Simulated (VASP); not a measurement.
# Sr2ZrGeO6 (Fm-3m) in VASP: further runs, part 2 of 2

VASP 6.6.1.

## Step 3: Single point, PBE-based global hybrid with 35 % exact exchange

Input file POSCAR:

```
Sr2ZrGeO6
1.0
    0.0000000000      4.0128415400      4.0128415400
    4.0128415400      0.0000000000      4.0128415400
    4.0128415400      4.0128415400      0.0000000000
Sr Zr Ge O
2 1 1 6
Direct
    0.2500000000      0.2500000000      0.2500000000
    0.7500000000      0.7500000000      0.7500000000
    0.5000000000      0.5000000000      0.5000000000
    0.0000000000      0.0000000000      0.0000000000
    0.7608366600      0.2391633400      0.2391633400
    0.2391633400      0.7608366600      0.7608366600
    0.2391633400      0.7608366600      0.2391633400
    0.7608366600      0.2391633400      0.7608366600
    0.2391633400      0.2391633400      0.7608366600
    0.7608366600      0.7608366600      0.2391633400
```

Input file INCAR.step1:

```
SYSTEM = Sr2ZrGeO6
PREC = Accurate
ENCUT = 520
EDIFF = 1E-5
ISMEAR = 0
SIGMA = 0.01
LREAL = .FALSE.
LASPH = .TRUE.
NELM = 80
ALGO = Normal
ISIF = 2
LWAVE = .TRUE.
LCHARG = .FALSE.
NBANDS = 52
GGA = PE
LUSENCCL = .FALSE.
```

Input file INCAR.step2:

```
SYSTEM = Sr2ZrGeO6
PREC = Accurate
ENCUT = 520
EDIFF = 1E-6
ISMEAR = 0
SIGMA = 0.01
LREAL = .FALSE.
LASPH = .TRUE.
NELM = 80
ALGO = Normal
ISIF = 2
LWAVE = .FALSE.
LCHARG = .FALSE.
GGA = PE
LHFCALC = .TRUE.
AEXX = 0.35
PRECFOCK = Fast
NBANDS = 52
ISTART = 1
LUSENCCL = .FALSE.
```

Input file KPOINTS:

```
regular mesh
0
G
  4 4 4
  0 0 0
```

Potentials or basis: VASP PAW PBE potentials, release 64 (Sr_sv, Zr_sv, Ge_d, O).

Run with:

```sh
$ cat potpaw_PBE.64/Sr_sv/POTCAR potpaw_PBE.64/Zr_sv/POTCAR potpaw_PBE.64/Ge_d/POTCAR potpaw_PBE.64/O/POTCAR > POTCAR
$ cp INCAR.step1 INCAR
$ mpirun -np 1 vasp_std > vasp.out
$ cp INCAR.step2 INCAR
$ mpirun -np 1 vasp_std > vasp.out
```

OUTCAR:

```text
SYSTEM = Sr2ZrGeO6
   PREC = Accurate
   ENCUT = 520
   EDIFF = 1E-6
   ISMEAR = 0
   LREAL = .FALSE.
   LASPH = .TRUE.
   NELM = 80
   ISIF = 2
   GGA = PE
   LHFCALC = .TRUE.
   AEXX = 0.35
   PRECFOCK = Fast
   ISTART = 1

 ion  position               nearest neighbor table
   1  0.250  0.250  0.250-   5 2.84   8 2.84  10 2.84   6 2.84   7 2.84  10 2.84   6 2.84   8 2.84
                             9 2.84   5 2.84   7 2.84   9 2.84   3 3.48   4 3.48   4 3.48   4 3.48
   2  0.750  0.750  0.750-   6 2.84   8 2.84  10 2.84   5 2.84   7 2.84  10 2.84   5 2.84   8 2.84
                             9 2.84   6 2.84   7 2.84   9 2.84   4 3.48   3 3.48   3 3.48   4 3.48
   3  0.500  0.500  0.500-   5 2.09   6 2.09   7 2.09   8 2.09   9 2.09  10 2.09   1 3.48   1 3.48
                             1 3.48   2 3.48   1 3.48   2 3.48   2 3.48   2 3.48
   4  0.000  0.000  0.000-   5 1.92   6 1.92   7 1.92   8 1.92   9 1.92  10 1.92   2 3.48   2 3.48
                             1 3.48   2 3.48   2 3.48   1 3.48   1 3.48   1 3.48
   5  0.761  0.239  0.239-   4 1.92   3 2.09   1 2.84   2 2.84   2 2.84   1 2.84
   6  0.239  0.761  0.761-   4 1.92   3 2.09   2 2.84   2 2.84   1 2.84   1 2.84
   7  0.239  0.761  0.239-   4 1.92   3 2.09   1 2.84   2 2.84   2 2.84   1 2.84
   8  0.761  0.239  0.761-   4 1.92   3 2.09   2 2.84   2 2.84   1 2.84   1 2.84
   9  0.239  0.239  0.761-   4 1.92   3 2.09   1 2.84   2 2.84   2 2.84   1 2.84
  10  0.761  0.761  0.239-   4 1.92   3 2.09   2 2.84   2 2.84   1 2.84   1 2.84

  LATTYP: Found a face centered cubic cell.
 ALAT       =     8.0256830800

  Lattice vectors:

 A1 = (   0.0000000000,   4.0128415400,   4.0128415400)
 A2 = (   4.0128415400,   0.0000000000,   4.0128415400)
 A3 = (   4.0128415400,   4.0128415400,   0.0000000000)

Analysis of symmetry for initial positions (statically):
=====================================================================
 Subroutine PRICEL returns:
 Original cell was already a primitive cell.

 Routine SETGRP: Setting up the symmetry group for a
 face centered cubic supercell.
[... 153 lines left out ...]
   ENCUTFOCK=  -1.0 apply spherical cutoff to Coloumb kernel
   IVDW    =     0    specifies the selected vdW correction
   LEPSILON=     F    determine dielectric tensor
   LRPA    =     F    only Hartree local field effects (RPA)
 non-spin polarized calculation
 Gauss-broadening in eV      SIGMA  =   0.01
  energy-cutoff  :      520.00
  volume of cell :      129.24
 maximum number of plane-waves:      3511
  NGX = 24; NGY = 24; NGZ = 24

 number of electron      82.0000017 magnetization

 Free energy of the ion-electron system (eV)
  ---------------------------------------------------
  ext. energy  EPLUGINS =         0.00000000
  ---------------------------------------------------
  free energy    TOTEN  =      -102.67847832 eV

  energy without entropy =     -102.67847832  energy(sigma->0) =     -102.67847832

 E-fermi :   1.9412     XC(G=0):  -7.7072

 val. band max:        1.8515104429   @ k =   0.0000   0.0000   0.0000
 cond. band min:       9.4092602314   @ k =   0.0000   0.0000   0.0000
 fundamental gap:      7.5577497885
 Fermi energy:         1.9411802458

 k-point     1 :       0.0000    0.0000    0.0000
  band No.  band energies     occupation
      1     -49.7049      2.00000
      2     -33.8671      2.00000
      3     -33.8208      2.00000
      4     -26.0825      2.00000
      5     -26.0825      2.00000
      6     -26.0825      2.00000
[... 429 lines left out ...]
     51      13.4286      0.00000
     52      13.7818      0.00000

------------------------ aborting loop because EDIFF is reached ----------------------------------------

  FORCE on cell =-STRESS in cart. coord.  units (eV):
  Direction    XX          YY          ZZ          XY          YZ          ZX
  --------------------------------------------------------------------------------------
  -------------------------------------------------------------------------------------
  Total       -7.4846767     -7.4846767     -7.4846767     -0.0000000     -0.0000000     -0.0000000
  in kB      -92.7892369    -92.7892369    -92.7892369     -0.0000000     -0.0000000     -0.0000000
  external PRESSURE =     -92.7892369 kB  Pullay stress =       0.0000000 kB

 VOLUME and BASIS-vectors are now :
 -----------------------------------------------------------------------------
  energy-cutoff  :      520.00
  volume of cell :      129.24
      direct lattice vectors                 reciprocal lattice vectors
     0.000000000  4.012841540  4.012841540    -0.124599986  0.124599986  0.124599986
     4.012841540  0.000000000  4.012841540     0.124599986 -0.124599986  0.124599986
     4.012841540  4.012841540  0.000000000     0.124599986  0.124599986 -0.124599986

 POSITION                                       TOTAL-FORCE (eV/Angst)
 -----------------------------------------------------------------------------------
      2.00642      2.00642      2.00642        -0.000000      0.000000     -0.000000
      6.01926      6.01926      6.01926         0.000000      0.000000      0.000000
      4.01284      4.01284      4.01284         0.000000      0.000000      0.000000
      0.00000      0.00000      0.00000         0.000000      0.000000      0.000000
      1.91945      4.01284      4.01284        -0.021734      0.000000      0.000000
      6.10623      4.01284      4.01284         0.021734      0.000000      0.000000
      4.01284      1.91945      4.01284         0.000000     -0.021734      0.000000
      4.01284      6.10623      4.01284         0.000000      0.021734      0.000000
      4.01284      4.01284      1.91945         0.000000      0.000000     -0.021734
      4.01284      4.01284      6.10623         0.000000      0.000000      0.021734
 -----------------------------------------------------------------------------------
    total drift:                                0.000004      0.000004      0.000004

  FREE ENERGIE OF THE ION-ELECTRON SYSTEM (eV)
  ---------------------------------------------------
  free  energy   TOTEN  =      -102.6784783202 eV

  energy  without entropy=     -102.6784783202  energy(sigma->0) =     -102.67847832
```

OUTCAR.step1:

```text
SYSTEM = Sr2ZrGeO6
   PREC = Accurate
   ENCUT = 520
   EDIFF = 1E-5
   ISMEAR = 0
   LREAL = .FALSE.
   LASPH = .TRUE.
[... 677 lines left out ...]
      4.01284      6.10623      4.01284        -0.000000     -0.227571      0.000000
      4.01284      4.01284      1.91945        -0.000000      0.000000      0.227571
      4.01284      4.01284      6.10623        -0.000000      0.000000     -0.227571
 -----------------------------------------------------------------------------------
    total drift:                                0.000000      0.000000      0.000000

  FREE ENERGIE OF THE ION-ELECTRON SYSTEM (eV)
  ---------------------------------------------------
  free  energy   TOTEN  =       -73.8371206116 eV

  energy  without entropy=      -73.8371206116  energy(sigma->0) =      -73.83712061
```

OSZICAR.step1:

```text
N       E                     dE             d eps       ncg     rms          rms(c)
DAV:   1     0.849486108282E+03    0.84949E+03   -0.42272E+04  1100   0.254E+03
DAV:   2     0.382742430824E+02   -0.81121E+03   -0.76852E+03  1012   0.760E+02
DAV:   3    -0.754506605689E+02   -0.11372E+03   -0.11248E+03   916   0.178E+02
DAV:   4    -0.849240045166E+02   -0.94733E+01   -0.94357E+01  1304   0.493E+01
DAV:   5    -0.852847133669E+02   -0.36071E+00   -0.36048E+00  1244   0.788E+00    0.341E+01
DAV:   6    -0.738384352458E+02    0.11446E+02   -0.54025E+01  1236   0.516E+01    0.211E+01
DAV:   7    -0.738801247624E+02   -0.41690E-01   -0.37644E+00  1160   0.856E+00    0.124E+01
DAV:   8    -0.738478800874E+02    0.32245E-01   -0.61629E-01  1052   0.450E+00    0.111E+00
DAV:   9    -0.738354199964E+02    0.12460E-01   -0.11237E-01  1304   0.181E+00    0.543E-01
DAV:  10    -0.738369508493E+02   -0.15309E-02   -0.14842E-02  1108   0.639E-01    0.241E-01
DAV:  11    -0.738370247835E+02   -0.73934E-04   -0.13262E-03  1248   0.220E-01    0.958E-02
DAV:  12    -0.738370869746E+02   -0.62191E-04   -0.14541E-04  1248   0.786E-02    0.423E-02
DAV:  13    -0.738371206355E+02   -0.33661E-04   -0.53088E-05   928   0.385E-02    0.103E-02
DAV:  14    -0.738371206116E+02    0.23970E-07   -0.22664E-06   620   0.924E-03
   1 F= -.73837121E+02 E0= -.73837121E+02  d E =-.402302E-26
```

Run time: 78 min. Hardware: 1 × NVIDIA H100 80GB with 1 thread of AMD EPYC 7R13 (Zen 3), shared host; peak memory 1.3 GiB.

Results:

* Free energy: -102.6785 eV
* Pressure: -9.3 GPa
* Largest force: 0.022 eV/Å
* Band gap on the k mesh: 7.56 eV

Forces on the atoms (eV/Å):
```
Sr   0.000  0.000  0.000
Sr   0.000  0.000  0.000
Zr   0.000  0.000  0.000
Ge   0.000  0.000  0.000
O   -0.022  0.000  0.000
O    0.022  0.000  0.000
O    0.000 -0.022  0.000
O    0.000  0.022  0.000
O    0.000  0.000 -0.022
O    0.000  0.000  0.022
```

Levels at points of the mesh, in eV from the valence-band top:
```csv
k point,band 37,band 38,band 39,band 40,band 41,band 42,band 43,band 44,band 45,band 46
"(0.00, 0.00, 0.00)",-0.75,-0.75,0.00,0.00,0.00,7.56,7.56,7.56,7.94,8.59
"(0.50, 0.00, 0.00)",-1.05,-0.76,-0.61,-0.61,-0.56,8.12,8.15,8.15,10.15,10.39
"(0.50, 0.50, 0.00)",-1.70,-1.70,-1.10,-1.10,-0.09,7.63,8.04,8.86,8.86,10.46
```

Caveat: the cell stands under tension; the PAW data sets were made with another functional, which shifts forces and pressure a little. A k mesh can miss the band edges.
